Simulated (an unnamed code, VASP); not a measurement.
**Cross-check of MnAs between VASP and the unnamed code**

Wanted: the spread between two codes on one cell, functional and k mesh. The cell comes out of the VASP series on this material, whose earlier steps may have relaxed, scaled or displaced it; both programs get it as it stands.

Calculated with the unnamed code; plane waves, with VASP 6.6.1 beside it; relaxation of cell and atoms at PBEsol and relaxation of cell and atoms at r2SCAN with rVV10.

### Step 1. The starting structure

The structure is hexagonal, space group P6_3/mmc (No. 194). The conventional cell has a = 3.582 Å, b = 3.582 Å, c = 5.340 Å, α = 90.00°, β = 90.00°, γ = 120.00°. As has 6 Mn at 2.46 Å nearest. Nearest to Mn lie 6 As at 2.46 Å and 2 Mn at 2.67 Å. Farther neighbours are not listed.

As a file:

```
As Mn
1.0
     3.58173    0.00000    0.00000
    -1.79086    3.10187    0.00000
     0.00000    0.00000    5.34021
As Mn
2 2
Direct
  0.33333 0.66667 0.25000
  0.66667 0.33333 0.75000
  0.00000 0.00000 0.50000
  0.00000 0.00000 0.00000
```

### Step 2. VASP: relaxation of cell and atoms, PBEsol

The relaxed volume is the usual yardstick between codes: its relative difference is about their pressure difference at one cell divided by the bulk modulus.

Lines of VASP's logs that name or quote its potential files are left out.

INCAR

```
SYSTEM = MnAs
PREC = Accurate
ENCUT = 450
EDIFF = 1E-06
NELM = 100
ISMEAR = 1
SIGMA = 0.15
LREAL = .FALSE.
ALGO = Normal
GGA = PS
NBANDS = 31
ISPIN = 2
MAGMOM = 0 0 4 4
LASPH = .TRUE.
LMAXMIX = 4
LORBIT = 11
LWAVE = .FALSE.
LCHARG = .FALSE.
KPAR = 8
IBRION = 2
NSW = 50
ISIF = 3
EDIFFG = -0.006
```

POSCAR

```
MnAs
1.0
    3.5817256198      0.0000000000      0.0000000000
   -1.7908628099      3.1018653761      0.0000000000
    0.0000000000      0.0000000000      5.3402057866
As Mn
2 2
Direct
    0.3333333333      0.6666666667      0.2500000000
    0.6666666667      0.3333333333      0.7500000000
    0.0000000000      0.0000000000      0.5000000000
    0.0000000000      0.0000000000      0.0000000000
```

KPOINTS

```
Automatic mesh
0
Gamma
12 12 6
0 0 0
```

PAW data sets: As and Mn_pv (PBE family, release 64).

Launch:

```console
$ mpirun -np 8 vasp_std
```

Numbers of over 12 decimals in the logs are rounded to 6 here.

What it wrote:

```text
[banner, memory and clock lines left out]
running    8 mpi-ranks, on    1 nodes
 distrk:  each k-point on    1 cores,    8 groups
 distr:  one band on    1 cores,    1 groups

 POSCAR found type information on POSCAR AsMn
 POSCAR found :  2 types and       4 ions
|                                                                             |
|           W    W    AA    RRRRR   N    N  II  N    N   GGGG   !!!           |
|           W    W   A  A   R    R  NN   N  II  NN   N  G    G  !!!           |
|           W    W  A    A  R    R  N N  N  II  N N  N  G       !!!           |
|           W WW W  AAAAAA  RRRRR   N  N N  II  N  N N  G  GGG   !            |
|           WW  WW  A    A  R   R   N   NN  II  N   NN  G    G                |
|           W    W  A    A  R    R  N    N  II  N    N   GGGG   !!!           |
|                                                                             |
|     For optimal performance we recommend to set                             |
|       NCORE = 2 up to number-of-cores-per-socket                            |
|     NCORE specifies how many cores store one orbital (NPAR=cpu/NCORE).      |
|     This setting can greatly improve the performance of VASP for DFT.       |
|     The default, NCORE=1 might be grossly inefficient on modern             |
|     multi-core architectures or massively parallel machines. Do your        |
|     Unfortunately you need to use the default for GW and RPA                |
|     calculations (for HF NCORE is supported but not extensively tested      |
|     yet).                                                                   |
|                                                                             |

|                                                                             |
|               ----> ADVICE to this user running VASP <----                  |
|                                                                             |
|     You enforced a specific xc type in the INCAR file but a different       |
|     [... a line on the potential file left out ...]
|     I HOPE YOU KNOW WHAT YOU ARE DOING!                                     |
|                                                                             |

 LDA part: xc-table for (Slater+PW92), standard interpolation
 POSCAR, INCAR and KPOINTS ok, starting setup
 FFT: planning ... GRIDC
 FFT: planning ... GRID_SOFT
 FFT: planning ... GRID
 WAVECAR not read
 entering main loop
       N       E                     dE             d eps       ncg     rms          rms(c)
DAV:   1     0.338499823576E+03    0.33850E+03   -0.17867E+04  9784   0.117E+03
DAV:   2    -0.134261540713E+02   -0.35193E+03   -0.33358E+03  9543   0.359E+02
DAV:   3    -0.326539547196E+02   -0.19228E+02   -0.18863E+02 11157   0.926E+01
DAV:   4    -0.329339197702E+02   -0.27997E+00   -0.27932E+00 10173   0.112E+01
DAV:   5    -0.329373868386E+02   -0.34671E-02   -0.34670E-02 10999   0.132E+00    0.219E+01
DAV:   6    -0.333276702485E+02   -0.39028E+00   -0.20626E+01 10348   0.515E+01    0.187E+01
DAV:   7    -0.306063265047E+02    0.27213E+01   -0.10254E+01 10376   0.360E+01    0.586E+00
DAV:   8    -0.305406066129E+02    0.65720E-01   -0.47273E-01 10355   0.467E+00    0.235E+00
DAV:   9    -0.305275326089E+02    0.13074E-01   -0.50278E-02 10852   0.186E+00    0.908E-01
DAV:  10    -0.305276719281E+02   -0.13932E-03   -0.54352E-03 10104   0.562E-01    0.336E-01
DAV:  11    -0.305280519732E+02   -0.38005E-03   -0.50926E-04 10475   0.135E-01    0.123E-01
DAV:  12    -0.305280266064E+02    0.25367E-04   -0.22256E-04 10097   0.107E-01    0.424E-02
DAV:  13    -0.305280332412E+02   -0.66348E-05   -0.24684E-05 10587   0.350E-02    0.162E-02
DAV:  14    -0.305280332649E+02   -0.23673E-07   -0.74297E-07  6491   0.668E-03
   1 F= -.30528033E+02 E0= -.30527797E+02  d E =-.305280E+02  mag=     4.9756
 curvature:   0.00 expect dE= 0.000E+00 dE for cont linesearch  0.000E+00
 trial: gam= 0.00000 g(F)=  0.770E-50 g(S)=  0.405E-03 ort = 0.000E+00 (trialstep = 0.100E+01)
 search vector abs. value=  0.405E-03
 bond charge predicted
       N       E                     dE             d eps       ncg     rms          rms(c)
DAV:   1    -0.305395916286E+02   -0.11558E-01   -0.11074E-01 10334   0.370E+00    0.105E+00
DAV:   2    -0.305416598915E+02   -0.20683E-02   -0.83922E-02 10502   0.343E+00    0.118E+00
DAV:   3    -0.305285065346E+02    0.13153E-01   -0.22093E-02 10474   0.183E+00    0.162E-01
DAV:   4    -0.305283090591E+02    0.19748E-03   -0.78000E-04  9879   0.124E-01    0.997E-02
DAV:   5    -0.305282060402E+02    0.10302E-03   -0.31169E-04 10915   0.148E-01    0.319E-02
DAV:   6    -0.305282069168E+02   -0.87659E-06   -0.12513E-05  9998   0.275E-02    0.151E-02
DAV:   7    -0.305282052695E+02    0.16473E-05   -0.12180E-06  8538   0.734E-03    0.611E-03
DAV:   8    -0.305282049683E+02    0.30125E-06   -0.15833E-07  4957   0.325E-03
   2 F= -.30528205E+02 E0= -.30528042E+02  d E =-.171703E-03  mag=     4.9316
 trial-energy change:   -0.000172  1 .order   -0.000154   -0.000405    0.000097
 step:   0.8357(harm=  0.8069)  dis= 0.00000  next Energy=   -30.528213 (dE=-0.180E-03)
 bond charge predicted
       N       E                     dE             d eps       ncg     rms          rms(c)
DAV:   1    -0.305285212005E+02   -0.31593E-03   -0.29660E-03 10306   0.608E-01    0.173E-01
DAV:   2    -0.305285764791E+02   -0.55279E-04   -0.22675E-03 10523   0.569E-01    0.196E-01
DAV:   3    -0.305282158933E+02    0.36059E-03   -0.59485E-04 10467   0.300E-01    0.261E-02
DAV:   4    -0.305282120304E+02    0.38629E-05   -0.21375E-05  9837   0.210E-02    0.165E-02
DAV:   5    -0.305282099281E+02    0.21024E-05   -0.86544E-06 10845   0.242E-02    0.526E-03
DAV:   6    -0.305282099277E+02    0.37289E-09   -0.30823E-07  4901   0.403E-03
   3 F= -.30528210E+02 E0= -.30528033E+02  d E =-.176663E-03  mag=     4.9386
 curvature:  -0.39 expect dE=-0.466E-07 dE for cont linesearch -0.369E-07
 trial: gam=-0.01490 g(F)=  0.585E-49 g(S)=  0.118E-06 ort = 0.616E-05 (trialstep = 0.967E+00)
 search vector abs. value=  0.246E-07
 reached required accuracy - stopping structural energy minimisation
```

OUTCAR, selected parts (step 2):

```text
ion  position               nearest neighbor table
   1  0.333  0.667  0.250-   3 2.46   4 2.46   3 2.46   4 2.46   3 2.46   4 2.46
   2  0.667  0.333  0.750-   3 2.46   4 2.46   3 2.46   4 2.46   3 2.46   4 2.46
   3  0.000  0.000  0.500-   1 2.46   2 2.46   1 2.46   2 2.46   2 2.46   1 2.46   4 2.67   4 2.67

  LATTYP: Found a hexagonal cell.
 ALAT       =     3.5817256198
 C/A-ratio  =     1.4909589269

 Subroutine GETGRP returns: Found 24 space group operations
 (whereof 12 operations were pure point group operations)

The static configuration has the point symmetry D_3d.
 The point group associated with its full space group is D_6h.

 Found     76 irreducible k-points:

   k-points           NKPTS =     76   k-points in BZ     NKDIM =     76   number of bands    NBANDS=     31

   dimension x,y,z NGX =    28 NGY =   28 NGZ =   40
   dimension x,y,z NGXF=    56 NGYF=   56 NGZF=   80

   ENCUT  =  450.0 eV  33.07 Ry    5.75 a.u.   6.20  6.20  9.24*2*pi/ulx,y,z

   NELECT =      36.0000    total number of electrons

 k-points in reciprocal lattice and weights: Automatic mesh
   0.00000000  0.00000000  0.00000000       0.001
   0.08333333  0.00000000  0.00000000       0.007
   0.16666667  0.00000000  0.00000000       0.007
   0.25000000  0.00000000  0.00000000       0.007
   0.33333333  0.00000000  0.00000000       0.007
   0.41666667 -0.00000000  0.00000000       0.007
   0.50000000  0.00000000  0.00000000       0.003
   0.08333333  0.08333333  0.00000000       0.007
   0.16666667  0.08333333  0.00000000       0.014
[...]
0.33333333  0.25000000  0.50000000       0.014
   0.33333333  0.33333333  0.50000000       0.002

 average (electrostatic) potential at core
       1 -46.5848       2 -46.5848       3 -66.4624       4 -66.4624

 E-fermi :   8.1234

 spin component 1
 k-point     1 :       0.0000    0.0000    0.0000
  band No.  band energies     occupation
    ...
     14       5.2708      1.00000
     15       5.6468      1.00000
     16       5.6468      1.00000
     17       6.8102      1.00000
     18       6.8102      1.00000
     19       8.5664     -0.00012
     20       8.8456     -0.00000
     21       8.8456     -0.00000
     22      10.2309     -0.00000
     23      11.8007      0.00000
    ...

 k-point     2 :       0.0833    0.0000    0.0000
  band No.  band energies     occupation
    ...
     14       5.2166      1.00000
     15       5.5356      1.00000
     16       5.6872      1.00000
     17       6.7698      1.00000
     18       6.8069      1.00000
     19       8.3556     -0.02545
     20       8.5390     -0.00032
     21       8.7143     -0.00000
     22      10.3777     -0.00000
     23      10.9499     -0.00000
    ...

 k-point     3 :       0.1667    0.0000    0.0000
  band No.  band energies     occupation
    ...
     15       5.2517      1.00000
     16       5.8009      1.00000
     17       6.6853      1.00000
     18       6.7980      1.00000
     19       7.4876      1.00000
     20       8.3215     -0.03422
     21       8.4456     -0.00481
     22      10.1208     -0.00000
     23      10.6672     -0.00000
     24      11.7370      0.00000
    ...

 k-point     4 :       0.2500    0.0000    0.0000
  band No.  band energies     occupation
    ...
     16       5.9652      1.00000
     17       6.6006      1.00000
     18       6.7860      1.00000
     19       6.8949      1.00000
     20       7.7426      1.00097
     21       8.2411      0.01396
     22       9.3618     -0.00000
     23      10.7579     -0.00000
     24      11.8663      0.00000
     25      13.3912      0.00000
    ...

 k-point     5 :       0.3333    0.0000    0.0000
  band No.  band energies     occupation
    ...
     17       6.5315      1.00000
     18       6.5791      1.00000
     19       6.7747      1.00000
     20       7.1015      1.00000
     21       7.8465      1.01274
     22       8.7907     -0.00000
     23      10.4881     -0.00000
     24      12.0454      0.00000
     25      13.2905      0.00000
     26      14.5293      0.00000
    ...

 k-point     6 :       0.4167   -0.0000    0.0000
  band No.  band energies     occupation
    ...
     17       6.3881      1.00000
     18       6.4840      1.00000
     19       6.4913      1.00000
     20       6.7673      1.00000
     21       7.2945      1.00000
     22       8.4899     -0.00149
     23      10.1771     -0.00000
     24      12.1834      0.00000
     25      13.2995      0.00000
     26      13.8718      0.00000
    ...

  Total       -0.0021658     -0.0021658     -0.0006403     -0.0000000     -0.0000000      0.0000000
  in kB       -0.0586735     -0.0586735     -0.0173451     -0.0000000     -0.0000000      0.0000000
  external PRESSURE =      -0.0448974 kB  Pullay stress =       0.0000000 kB

  energy-cutoff  :      450.00
  volume of cell :       59.14
      direct lattice vectors                 reciprocal lattice vectors
     3.578083292  0.000000000  0.000000000     0.279479240  0.161357415  0.000000000
    -1.789041646  3.098711028  0.000000000     0.000000000  0.322714829  0.000000000
    -0.000000000  0.000000000  5.334010436     0.000000000  0.000000000  0.187476199

 POSITION                                       TOTAL-FORCE (eV/Angst)
 -----------------------------------------------------------------------------------
     -0.00000      2.06581      1.33350        -0.000000      0.000000      0.000000
      1.78904      1.03290      4.00051        -0.000000     -0.000000      0.000000
     -0.00000      0.00000      2.66701         0.000000     -0.000000      0.000000
      0.00000      0.00000      0.00000         0.000000     -0.000000      0.000000
 -----------------------------------------------------------------------------------
    total drift:                               -0.000000      0.000000     -0.000000

  FREE ENERGIE OF THE ION-ELECTRON SYSTEM (eV)
  ---------------------------------------------------
  free  energy   TOTEN  =       -30.5282099277 eV

  energy  without entropy=      -30.5276787378  energy(sigma->0) =      -30.52803286

 reached required accuracy - stopping structural energy minimisation

 total charge
# of ion       s       p       d       tot
------------------------------------------
    1        1.211   1.562   0.078   2.851
    2        1.211   1.562   0.078   2.851
    3        0.313   6.308   5.194  11.815
    4        0.313   6.308   5.194  11.815
--------------------------------------------------
tot          3.049  15.738  10.545  29.332

 magnetization (x)
# of ion       s       p       d       tot
------------------------------------------
    1       -0.003  -0.095   0.007  -0.092
    2       -0.003  -0.095   0.007  -0.092
    3        0.026   0.024   2.462   2.512
    4        0.026   0.024   2.462   2.512
--------------------------------------------------
tot          0.046  -0.143   4.938   4.841

[... 6 further parts left out ...]
```

The run keeps the 24 symmetry operations of its start, so it cannot find a distortion of lower symmetry.

(Part 1 of 2 ends here.)

[Lines on the potential files, build, host, timing and source positions are cut from VASP's logs without a mark.]

[Logs are printed without paths, hosts, clocks, repeated set-up lines and the standing remarks that a program may print on its own settings, such as how far it seeks lower states.]

[Hosts, paths, dates, database ids (printed as entryN), source tags and the programs' standing remarks are cut or masked in the printed files.]
